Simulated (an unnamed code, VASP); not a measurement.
# GaN in two plane-wave programs

One calculation is typed for both programs; each brings its own data sets and cutoff. How far apart do they land? The cell is taken from a series of VASP runs on this material, whose earlier steps may have relaxed, scaled or displaced it; both programs get it as it stands.

Main program and level: unnamed code; plane waves, with VASP 6.6.1 beside it; single point at PBEsol, single point at PBEsol, spin-orbit coupling and band structure at PBEsol.

### Step 1. Starting point

The structure is cubic, space group F-43m (No. 216). The conventional cell has a = 4.507 Å, b = 4.507 Å, c = 4.507 Å, α = 90.00°, β = 90.00°, γ = 90.00°. Nearest to Ga lie 4 N at 1.95 Å. Nearest to N lie 4 Ga at 1.95 Å. Farther neighbours and most contacts between anions are not listed.

### Step 2. VASP: single point, PBEsol

With cell and atoms fixed, the geometry can't cause a difference; cores, projectors, grids and the points listed under the comparison can.

Lines of VASP's logs that name or quote its potential files are left out.

File INCAR:

```
SYSTEM = GaN
PREC = Accurate
ENCUT = 520
EDIFF = 1E-08
NELM = 100
ISMEAR = 0
SIGMA = 0.02
LREAL = .FALSE.
ALGO = Normal
GGA = PS
NBANDS = 15
LORBIT = 11
LWAVE = .FALSE.
LCHARG = .FALSE.
KPAR = 4
```

File POSCAR:

```
GaN
1.0
    0.0000000000      2.2535010000      2.2535010000
    2.2535010000      0.0000000000      2.2535010000
    2.2535010000      2.2535010000      0.0000000000
Ga N
1 1
Direct
    0.0000000000      0.0000000000      0.0000000000
    0.2500000000      0.2500000000      0.2500000000
```

File KPOINTS:

```
Automatic mesh
0
Gamma
10 10 10
0 0 0
```

File KPOINTS_OPT:

```
points round the band edges
26
Reciprocal
  0.0000000000   0.0000000000   0.0000000000 1
  0.0000000000   0.0000000000   0.0000000000 1
  0.0000000000  -0.0028692466  -0.0028692466 1
  0.0000000000   0.0028692466   0.0028692466 1
 -0.0028692466  -0.0000000000  -0.0028692466 1
  0.0028692466   0.0000000000   0.0028692466 1
 -0.0028692466  -0.0028692466  -0.0000000000 1
  0.0028692466   0.0028692466   0.0000000000 1
  0.0000000000  -0.0107596747  -0.0107596747 1
  0.0000000000   0.0107596747   0.0107596747 1
 -0.0107596747  -0.0000000000  -0.0107596747 1
  0.0107596747   0.0000000000   0.0107596747 1
 -0.0107596747  -0.0107596747  -0.0000000000 1
  0.0107596747   0.0107596747   0.0000000000 1
  0.0000000000  -0.0028692466  -0.0028692466 1
  0.0000000000   0.0028692466   0.0028692466 1
 -0.0028692466  -0.0000000000  -0.0028692466 1
  0.0028692466   0.0000000000   0.0028692466 1
 -0.0028692466  -0.0028692466  -0.0000000000 1
  0.0028692466   0.0028692466   0.0000000000 1
  0.0000000000  -0.0107596747  -0.0107596747 1
  0.0000000000   0.0107596747   0.0107596747 1
 -0.0107596747  -0.0000000000  -0.0107596747 1
  0.0107596747   0.0000000000   0.0107596747 1
 -0.0107596747  -0.0107596747  -0.0000000000 1
  0.0107596747   0.0107596747   0.0000000000 1
```

The projector-augmented-wave data sets are Ga_d and N (PBE family, release 64).

Command:

```console
mpirun -np 4 vasp_std
```

Numbers of over 12 decimals in the logs are rounded to 6 here.

Output:

```text
[banner, memory and clock lines left out]
running    4 mpi-ranks, on    1 nodes
 distrk:  each k-point on    1 cores,    4 groups
 distr:  one band on    1 cores,    1 groups

 POSCAR found type information on POSCAR GaN
 POSCAR found :  2 types and       2 ions
|                                                                             |
|               ----> ADVICE to this user running VASP <----                  |
|                                                                             |
|     You enforced a specific xc type in the INCAR file but a different       |
|     [... a line on the potential file left out ...]
|     I HOPE YOU KNOW WHAT YOU ARE DOING!                                     |
|                                                                             |

 LDA part: xc-table for (Slater+PW92), standard interpolation
 POSCAR, INCAR and KPOINTS ok, starting setup
 FFT: planning ... GRIDC
 FFT: planning ... GRID_SOFT
 FFT: planning ... GRID
 WAVECAR not read
 entering main loop
       N       E                     dE             d eps       ncg     rms          rms(c)
DAV:   1     0.818235370539E+02    0.81824E+02   -0.95356E+03  1552   0.216E+03
DAV:   2    -0.914851506935E+01   -0.90972E+02   -0.84809E+02  1641   0.331E+02
DAV:   3    -0.148600033247E+02   -0.57115E+01   -0.56888E+01  1599   0.743E+01
DAV:   4    -0.149274072864E+02   -0.67404E-01   -0.67396E-01  1754   0.868E+00
DAV:   5    -0.149284065390E+02   -0.99925E-03   -0.99925E-03  1691   0.947E-01    0.720E+00
DAV:   6    -0.131554605243E+02    0.17729E+01   -0.45003E+00  2122   0.418E+01    0.266E+00
DAV:   7    -0.131439700123E+02    0.11491E-01   -0.27101E-01  1550   0.610E+00    0.171E+00
DAV:   8    -0.131272103185E+02    0.16760E-01   -0.55540E-02  1753   0.278E+00    0.720E-01
DAV:   9    -0.131236477876E+02    0.35625E-02   -0.12609E-02  2089   0.244E+00    0.181E-01
DAV:  10    -0.131237894120E+02   -0.14162E-03   -0.12588E-03  1701   0.502E-01    0.100E-01
DAV:  11    -0.131237467854E+02    0.42627E-04   -0.14851E-04  2101   0.210E-01    0.555E-03
DAV:  12    -0.131237487411E+02   -0.19557E-05   -0.14114E-05  1648   0.427E-02    0.199E-03
DAV:  13    -0.131237487321E+02    0.90540E-08   -0.41071E-07  1802   0.726E-03    0.699E-04
DAV:  14    -0.131237487141E+02    0.17943E-07   -0.86734E-09  1268   0.903E-04    0.149E-04
DAV:  15    -0.131237487141E+02   -0.81855E-11   -0.88036E-10   929   0.403E-04
   1 F= -.13123749E+02 E0= -.13123749E+02  d E =-.252074E-15
 Start KPOINTS_OPT (optional k-point list driver)
k-point batch [1-26\26]
       N       E                     dE             ncg
DAV:   1     0.121169651617E+04    0.29683E+03      836
DAV:   2    -0.117026799249E+04   -0.23820E+04      850
DAV:   3    -0.134937237074E+04   -0.17910E+03      850
DAV:   4    -0.135185501344E+04   -0.24826E+01     1084
DAV:   5    -0.135187847160E+04   -0.23458E-01      920
DAV:   6    -0.135187912635E+04   -0.65475E-03     1229
DAV:   7    -0.135187913378E+04   -0.74305E-05     1018
DAV:   8    -0.135187913412E+04   -0.34087E-06     1012
DAV:   9    -0.135187913414E+04   -0.16207E-07      871
DAV:  10    -0.135187913414E+04   -0.23340E-08      929
```

From OUTCAR (step 2):

```text
ion  position               nearest neighbor table
   1  0.000  0.000  0.000-   2 1.95   2 1.95   2 1.95   2 1.95
   2  0.250  0.250  0.250-   1 1.95   1 1.95   1 1.95   1 1.95

  LATTYP: Found a face centered cubic cell.
 ALAT       =     4.5070020000

 Subroutine GETGRP returns: Found 24 space group operations
 (whereof 24 operations were pure point group operations)

The static configuration has the point symmetry T_d .

 Found     47 irreducible k-points:

   k-points           NKPTS =     47   k-points in BZ     NKDIM =     47   number of bands    NBANDS=     15

   dimension x,y,z NGX =    24 NGY =   24 NGZ =   24
   dimension x,y,z NGXF=    48 NGYF=   48 NGZF=   48

   ENCUT  =  520.0 eV  38.22 Ry    6.18 a.u.   5.93  5.93  5.93*2*pi/ulx,y,z

   NELECT =      18.0000    total number of electrons

 k-points in reciprocal lattice and weights: Automatic mesh
   0.00000000  0.00000000  0.00000000       0.001
   0.10000000  0.00000000  0.00000000       0.008
   0.20000000  0.00000000  0.00000000       0.008
   0.30000000  0.00000000  0.00000000       0.008
   0.40000000  0.00000000  0.00000000       0.008
   0.50000000  0.00000000  0.00000000       0.004
   0.10000000  0.10000000  0.00000000       0.006
   0.20000000  0.10000000  0.00000000       0.024
   0.30000000  0.10000000  0.00000000       0.024
[...]
-0.30000000  0.40000000  0.20000000       0.024
  -0.30000000  0.50000000  0.20000000       0.012

 average (electrostatic) potential at core
       1 -63.3394       2 -62.1902

 E-fermi :   5.2489

 k-point     1 :       0.0000    0.0000    0.0000
  band No.  band energies     occupation
    ...
      5      -7.9276      2.00000
      6      -7.9276      2.00000
      7       5.1477      2.00000
      8       5.1477      2.00000
      9       5.1477      2.00000
     10       6.8316      0.00000
     11      15.3519      0.00000
     12      15.3519      0.00000
     13      15.3519      0.00000
     14      22.5341      0.00000
    ...

 k-point     2 :       0.1000    0.0000    0.0000
  band No.  band energies     occupation
    ...
      5      -7.9289      2.00000
      6      -7.9289      2.00000
      7       4.0383      2.00000
      8       5.0396      2.00000
      9       5.0396      2.00000
     10       7.6931      0.00000
     11      14.8490      0.00000
     12      15.5174      0.00000
     13      15.5175      0.00000
     14      22.5117      0.00000
    ...

 k-point     3 :       0.2000    0.0000    0.0000
  band No.  band energies     occupation
    ...
      5      -7.9277      2.00000
      6      -7.9277      2.00000
      7       2.2181      2.00000
      8       4.7743      2.00000
      9       4.7743      2.00000
     10       8.7640      0.00000
     11      14.0703      0.00000
     12      15.7842      0.00000
     13      15.7842      0.00000
     14      21.3961      0.00000
    ...

  Total       -0.2011194     -0.2011194     -0.2011194     -0.0000000     -0.0000000     -0.0000000
  in kB      -14.0786609    -14.0786609    -14.0786609     -0.0000000     -0.0000000     -0.0000000
  external PRESSURE =     -14.0786609 kB  Pullay stress =       0.0000000 kB

  energy-cutoff  :      520.00
  volume of cell :       22.89
      direct lattice vectors                 reciprocal lattice vectors
     0.000000000  2.253501000  2.253501000    -0.221876982  0.221876982  0.221876982
     2.253501000  0.000000000  2.253501000     0.221876982 -0.221876982  0.221876982
     2.253501000  2.253501000  0.000000000     0.221876982  0.221876982 -0.221876982

 POSITION                                       TOTAL-FORCE (eV/Angst)
 -----------------------------------------------------------------------------------
      0.00000      0.00000      0.00000        -0.000000     -0.000000     -0.000000
      1.12675      1.12675      1.12675         0.000000      0.000000      0.000000
 -----------------------------------------------------------------------------------
    total drift:                                0.000001      0.000001      0.000001

  FREE ENERGIE OF THE ION-ELECTRON SYSTEM (eV)
  ---------------------------------------------------
  free  energy   TOTEN  =       -13.1237487141 eV

  energy  without entropy=      -13.1237487141  energy(sigma->0) =      -13.12374871

 total charge
# of ion       s       p       d       tot
------------------------------------------
    1        0.792   0.905  10.179  11.875
    2        1.218   2.503   0.000   3.720
--------------------------------------------------
tot          2.010   3.407  10.179  15.595

[... 3 further parts left out ...]
```

The run ends at a pressure of -1.41 GPa.

### Step 3. The unnamed code: single point, PBEsol

The unnamed code runs on its default PAW (the set named soft_2) files.

The same cell, functional, mesh and smearing now go to the unnamed code, which takes its cutoff from its data sets.

File input.yaml:

```yaml
crystal:
  lattice:
    - [0.0, 2.253501, 2.253501]
    - [2.253501, 0.0, 2.253501]
    - [2.253501, 2.253501, 0.0]
  atoms:
    - { symbol: Ga, position: [0.0, 0.0, 0.0] }
    - { symbol: "N", position: [0.25, 0.25, 0.25] }
hamiltonian:
  xc: pbesol
  pseudopotentials: { kind: paw }
kpoints:
  mp_grid: { grid: [10, 10, 10] }
scf:
  occupations: { method: gaussian, width: 0.02 }
  n_extra_bands: 4
output:
  forces: true
  stress: true
  eigenvalues: true
```

Command:

```console
dft run input.yaml --threads 2 --pin off --max-ram 4608MiB --backend cpu --events-out ev --progress --plain --runs-dir out
```

Output:

```text
scf.n_extra_bands = 4 over 9 filled bands (N_el = 18.0): the run solves 13 bands
Engine: dft, x86_64-unknown-linux-gnu
Pseudopotentials: kind: paw
Pseudopotential: Ga, paw, valence charge 13, recommended cutoff 420 eV (normal), Ga.paw
Pseudopotential: N, paw, valence charge 5, recommended cutoff 420 eV (normal), N.paw
Functional definition: PBEsol
  exchange = pbesol_x
  correlation = pbesol_c
Crystal: 2 atoms, lattice volume = 22.888 Å³
Basis set: ecut = 420 eV, 459 PW (Γ), exchange–correlation on 48×48×48 points (8 copies of the dense FFT grid, shifted against one another)
Bands: 13, of which v1, the nominal top of the filled ones, is band 9 counted from 1 (8 counted from 0)
Symmetry: 24 space group operations
Space group: F-43m (ITA 216), of the structure as read, at distance tolerance 2.8e-5 Å
k-points: 47 of 1000 (time reversal used)
Non-local potential: Ga, projectors of the file, l = 0: 2, l = 1: 2, l = 2: 3, l = 3: 1
Non-local potential: N, projectors of the file, l = 0: 2, l = 1: 2, l = 2: 1
PAW form: soft (Blöchl's): semilocal exchange-correlation on the pseudo side does not see the compensation charge
PAW frozen core: Ga, regenerated for the run's functional, and the local potential with it (the file was generated under x = pbe(κ = 0.804, μ = 0.219515), c = pbe(β = 0.066725))
PAW frozen core: N, regenerated for the run's functional, and the local potential with it (the file was generated under x = pbe(κ = 0.804, μ = 0.219515), c = pbe(β = 0.066725))
PAW one-centre angular grid: Ga, 590 points (default); XC on 64 Gauss nodes
PAW one-centre angular grid: N, 110 points (default); XC on 64 Gauss nodes
Initial density: superposition of atomic densities (neutral atoms: chi_scale 0, normalization atom), corrected by the library's trained network
Initial wavefunctions: pseudopotential atomic-orbital guess
Functional: x = pbesol(κ = 0.804, μ = 0.123457), c = pbesol(β = 0.046)
SCF iter   1: F=—  HF=-4122.844167 eV  |F-HF|=—  |Δ(HF+E_count)|=         —  Δρ=1.23e-2  dr2=3.37e-2  ethr=1.77e-3  ⟨swp⟩=4.9  Hψ=3269  notcnv=0
preconditioner: auto → none  [insulator: Δε(μ)=1.570 eV  Ē_g=18.624 eV  σ=0.020 eV  W_gap=1.00  n_scr=8 (ndim 8)  ℏωp=32.9 eV  f_vac=0.001  D(μ)=0.00/eV (n_scr^D=0)  ε∞_Penn≈4.1]
SCF iter   2: F=—  HF=-4122.835727 eV  |F-HF|=—  |Δ(HF+E_count)|=   8.44e-3  Δρ=4.09e-3  dr2=4.34e-3  ethr=1.87e-4  ⟨swp⟩=2.0  Hψ=1171  notcnv=0
SCF iter   3: F=—  HF=-4122.834644 eV  |F-HF|=—  |Δ(HF+E_count)|=   1.08e-3  Δρ=1.03e-3  dr2=1.01e-4  ethr=2.41e-5  ⟨swp⟩=2.5  Hψ=1078  notcnv=0
SCF iter   4: F=—  HF=-4122.834558 eV  |F-HF|=—  |Δ(HF+E_count)|=   8.58e-5  Δρ=3.23e-4  dr2=7.99e-6  ethr=5.62e-7  ⟨swp⟩=2.1  Hψ=977  notcnv=0
SCF iter   5: F=—  HF=-4122.834565 eV  |F-HF|=—  |Δ(HF+E_count)|=   7.19e-6  Δρ=2.69e-5  dr2=1.15e-7  ethr=4.44e-8  ⟨swp⟩=2.0  Hψ=970  notcnv=0
SCF iter   6: F=-4122.834565 eV  HF=-4122.834565 eV  |F-HF|=5.22e-10  |Δ(HF+E_count)|=   1.90e-8  Δρ=3.81e-6  dr2=1.30e-9  ethr=5.56e-10  ⟨swp⟩=4.1  Hψ=1930  notcnv=0
SCF 1 converged in 6 iterations: F = -4122.834565 eV  dr2 = 1.30e-9
  greatest PAW one-centre occupation: 0.995 electrons in one spin orbital (limit 2), on the Ga atom at site 0 (counted from 0), in its partial waves of l = 2
SCF converged after 6 iterations
Free energy (F): -4122.834565 eV
Harris-Foulkes:  -4122.834565 eV  (|F-HF|=5.22e-10)
Internal energy: -4122.834565 eV  (E = F + TS)
E sigma→0 (E₀):  -4122.834565 eV
Fermi energy:    10.341925 eV
--- Per-component energies (eV) ---
  E_band       = -8.216469
  E_kinetic    = 246.426424
  E_local      = -1949.944517  (includes V_loc(G=0)·N_el)
  E_nonlocal   = 475.410127
  E_hartree    = 895.321235
  E_xc         = -127.612413
  E_vxc        = -133.757782  (∫ρ·V_xc dr)
  E_paw        = -2075.891950  (= ΣΔE_a)
  E_vpaw       = -436.993610  (= ΣTr[D̂ρ^β])
  E_aug_tail   = 0.000130  (compensation charges beyond the density's cutoff)
  E_ewald      = -1587.434678
  E_core_change = 0.891077  (= ΣΔE_core)
  E_smearing   = -0.000000  (= −TS)
  E_closure    = -0.000000  (closes the sum)
  Σ components = -4122.834565   (vs F -4122.834565, Δ=0.00e0)
--- Forces (eV/Å), atoms counted from 1 ---
  atom   1  Ga     0.00000000     0.00000000     0.00000000
  atom   2  N     -0.00000000     0.00000000     0.00000000
  max |Σ_I F_I| component: 3.93e-17 eV/Å
--- Stress (GPa, compression-positive) ---
       -1.108630       0.000000      -0.000000
        0.000000      -1.108630       0.000000
       -0.000000       0.000000      -1.108630
  P = ⅓ Tr σ = -1.1086 GPa (-11.086 kbar)
--- Band table (eV; the first three rows and the last of 47) ---
  k-point 0: bands = [... 5 lower, -3.6508, 9.5095, 9.5095, 9.5095, 11.1741, 19.7113, 19.7113, 19.7113]
  k-point 1: bands = [... 5 lower, -3.6521, 8.3962, 9.4022, 9.4022, 12.0397, 19.2089, 19.8759, 19.8759]
  k-point 2: bands = [... 5 lower, -3.6510, 6.5749, 9.1364, 9.1364, 13.1113, 18.4291, 20.1389, 20.1389]
  k-point 46: bands = [... 5 lower, -1.6678, 3.7102, 5.8705, 5.8948, 15.2283, 17.6578, 20.1291, 20.5298]
```

It took 0.5 s on 2 threads of AMD EPYC 9R14 (Zen 4), shared host; peak memory 0.36 GiB.

In the SCF lines HF is the Harris–Foulkes energy and dr2 the Hartree energy of the density residual, in eV; the loop may stop once dr2 is under the threshold and the program's other checks hold. Hψ counts applications of the Hamiltonian.

The run ends at a pressure of -1.11 GPa.

### Step 4. Comparison

Known differences besides the potentials themselves: the cutoff is 420 eV in the unnamed code and 520 eV in VASP; the unnamed code makes its cores anew for this functional, VASP keeps those of its PBE data sets; VASP leaves aspherical gradient terms in its spheres out (LASPH is not set), the unnamed code keeps them. Total energies have different zeros and are not compared.

Compared:

```tsv
quantity	unnamed code	VASP	difference
pressure (GPa)	-1.11	-1.41	+0.30
pressure without the unnamed code's Pulay correction (GPa)	-1.63	-1.41	-0.23
gap on the k mesh (eV)	1.665	1.684	-0.019
```

A gap on the mesh is an upper bound, since the band edges may lie between its points. The unnamed code's pressure holds a Pulay correction of 0.52 GPa; VASP's holds none.

### Step 5. VASP: single point, PBEsol, spin-orbit coupling

With cell and atoms fixed, the geometry can't cause a difference; cores, projectors, grids and the points listed under the comparison can.

Changes to INCAR since step 2:

```diff
@@ -10,3 +10,8 @@
 GGA = PS
-NBANDS = 15
+LNONCOLLINEAR = .TRUE.
+MAGMOM = 0 0 0 0 0 0
+NBANDS = 30
+GGA_COMPAT = .FALSE.
+LASPH = .TRUE.
+LSORBIT = .TRUE.
 LORBIT = 11
```

POSCAR is that of step 2.

KPOINTS is that of step 2.

KPOINTS_OPT is that of step 2.

Command:

```console
mpirun -np 4 vasp_ncl
```

Output:

```text
[banner, memory and clock lines left out]
running    4 mpi-ranks, on    1 nodes
[...]
[... a notice as in an earlier step ...]

 LDA part: xc-table for (Slater+PW92), standard interpolation
 POSCAR, INCAR and KPOINTS ok, starting setup
[...]
entering main loop
       N       E                     dE             d eps       ncg     rms          rms(c)
DAV:   1     0.139959279175E+03    0.13996E+03   -0.86735E+03  5412   0.220E+03
DAV:   2     0.421732222207E+01   -0.13574E+03   -0.12532E+03  4574   0.483E+02
DAV:   3    -0.143045278305E+02   -0.18522E+02   -0.18211E+02  4978   0.131E+02
DAV:   4    -0.149207512274E+02   -0.61622E+00   -0.61489E+00  4988   0.262E+01
[...]
DAV:  16    -0.131274121990E+02   -0.44495E-07   -0.50882E-08  5932   0.229E-03    0.775E-04
DAV:  17    -0.131274121576E+02    0.41452E-07   -0.11492E-08  4426   0.208E-03    0.252E-04
DAV:  18    -0.131274121527E+02    0.48158E-08   -0.31124E-09  2664   0.519E-04
   1 F= -.13127412E+02 E0= -.13127412E+02  d E =-.266834E-19  mag=    -0.0000     0.0000     0.0000
 Start KPOINTS_OPT (optional k-point list driver)
k-point batch [1-26\26]
       N       E                     dE             ncg
DAV:   1     0.213681306991E+04    0.19704E+04     1884
DAV:   2    -0.128780962101E+04   -0.34246E+04     1670
DAV:   3    -0.174423128384E+04   -0.45642E+03     1812
DAV:   4    -0.176109644725E+04   -0.16865E+02     1888
[...]
DAV:   8    -0.176145070327E+04   -0.53098E-05     2238
DAV:   9    -0.176145070337E+04   -0.10040E-06     1460
DAV:  10    -0.176145070338E+04   -0.96634E-08     1246
```

From OUTCAR (step 5):

```text
  Total       -0.1905084     -0.1905084     -0.1905084      0.0000000      0.0000000     -0.0000000
  in kB      -13.3358758    -13.3358758    -13.3358758      0.0000000      0.0000000     -0.0000000
  external PRESSURE =     -13.3358758 kB  Pullay stress =       0.0000000 kB

 POSITION                                       TOTAL-FORCE (eV/Angst)
 -----------------------------------------------------------------------------------
      0.00000      0.00000      0.00000        -0.000000      0.000000     -0.000000
      1.12675      1.12675      1.12675         0.000000     -0.000000      0.000000
 -----------------------------------------------------------------------------------
    total drift:                                0.000002      0.000002      0.000002

  FREE ENERGIE OF THE ION-ELECTRON SYSTEM (eV)
  ---------------------------------------------------
  free  energy   TOTEN  =       -13.1274121527 eV

  energy  without entropy=      -13.1274121527  energy(sigma->0) =      -13.12741215

 magnetization (x)
# of ion       s       p       d       tot
------------------------------------------
    1       -0.000  -0.000  -0.000  -0.000
    2       -0.000  -0.000   0.000  -0.000
--------------------------------------------------
tot         -0.000  -0.000  -0.000  -0.000

 magnetization (y)
# of ion       s       p       d       tot
------------------------------------------
    1        0.000   0.000  -0.000  -0.000
    2       -0.000   0.000   0.000   0.000
--------------------------------------------------
tot         -0.000   0.000  -0.000   0.000

 magnetization (z)
# of ion       s       p       d       tot
------------------------------------------
    1       -0.000  -0.000   0.000  -0.000
    2       -0.000  -0.000   0.000  -0.000
--------------------------------------------------
tot         -0.000  -0.000   0.000  -0.000

[... 1 part as in an earlier step ...]

[... 2 further parts left out ...]
[key lines of the parts left out:]
E-fermi :   5.2696
```

The run ends at a pressure of -1.33 GPa.

(Part 1 of 2 ends here.)

[Lines on the potential files, build, host, timing and source positions are cut from VASP's logs without a mark.]

[Logs are printed without paths, hosts, clocks, repeated set-up lines and the standing remarks that a program may print on its own settings, such as how far it seeks lower states.]

[Hosts, paths, dates, database ids (printed as entryN), source tags and the programs' standing remarks are cut or masked in the printed files.]
